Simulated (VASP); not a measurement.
The system is ZrSeS.

```xyz
3
Lattice="3.7500 0.0000 0.0000 -1.8750 3.2476 0.0000 0.0000 0.0000 6.2348" Properties=species:S:1:pos:R:3 pbc="T T T"
Zr    1.8750    1.0825    0.0780
Se    0.0000    2.1651    4.6972
S     0.0000    0.0000    1.4596
```

The cell comes from a database or a generator and needn't be the stable form of this composition.

* Program: VASP 6.6.1
* Task: relaxation of cell and atoms
* Functional: PBE
* Dispersion: D3(BJ)
* Potentials or basis: VASP PAW PBE potentials, release 64 (Zr_sv, Se, S)
* Cutoff: 600 eV
* k mesh: 9 × 9 × 6
* Occupations: gaussian, width 0.02 eV
* Spin: no spin polarisation

At the start: pressure -1.8 GPa; volume 25.31 Å³/atom.

Q: Where does the relaxation end?

A: Over 14 steps the energy falls by 16.3 meV/atom and the volume is 23.07 Å³/atom (-8.9 %); space group P3m1 (No. 156, to 0.05 Å).

The path:
```tsv
step	energy change (eV)	largest force (eV/Å)	pressure (GPa)	volume (Å³)
1	0.0000	0.1637	-1.77	75.93
2	-0.0085	0.4889	1.50	72.90
3	-0.0127	0.3624	0.25	73.98
4	-0.0214	0.2389	0.02	73.49
5	-0.0244	0.1642	-0.23	72.98
6	-0.0320	0.0619	-0.20	72.20
7	-0.0404	0.3574	0.05	69.94
8	-0.0449	0.2703	0.06	69.39
9	-0.0465	0.1177	0.14	68.32
10	-0.0471	0.1627	0.12	68.69
11	-0.0483	0.0817	0.05	68.93
12	-0.0485	0.0972	-0.11	69.42
13	-0.0488	0.0467	-0.05	69.21
14	-0.0489	0.0160	0.08	69.20
```

Final structure:
```yaml
crystal:
  lattice:
    - [3.68369, 0.00000, 0.00000]
    - [-1.84185, 3.19017, 0.00000]
    - [0.00000, 0.00000, 5.88824]
  atoms:
    - { symbol: Zr, position: [0.66667, 0.33333, 0.01375] }
    - { symbol: Se, position: [0.33333, 0.66667, 0.73346] }
    - { symbol: S, position: [0.00000, 0.00000, 0.25279] }
```

Timing: the PBE+D3(BJ) cell relaxation behind this (3 atoms in its input) needed 6.7 min (wall time) on one MPI rank of Intel Xeon Platinum 8488C (Sapphire Rapids). Launch command: `mpirun -np 1 vasp_std > vasp.out`. The host was shared, so the time is rough.
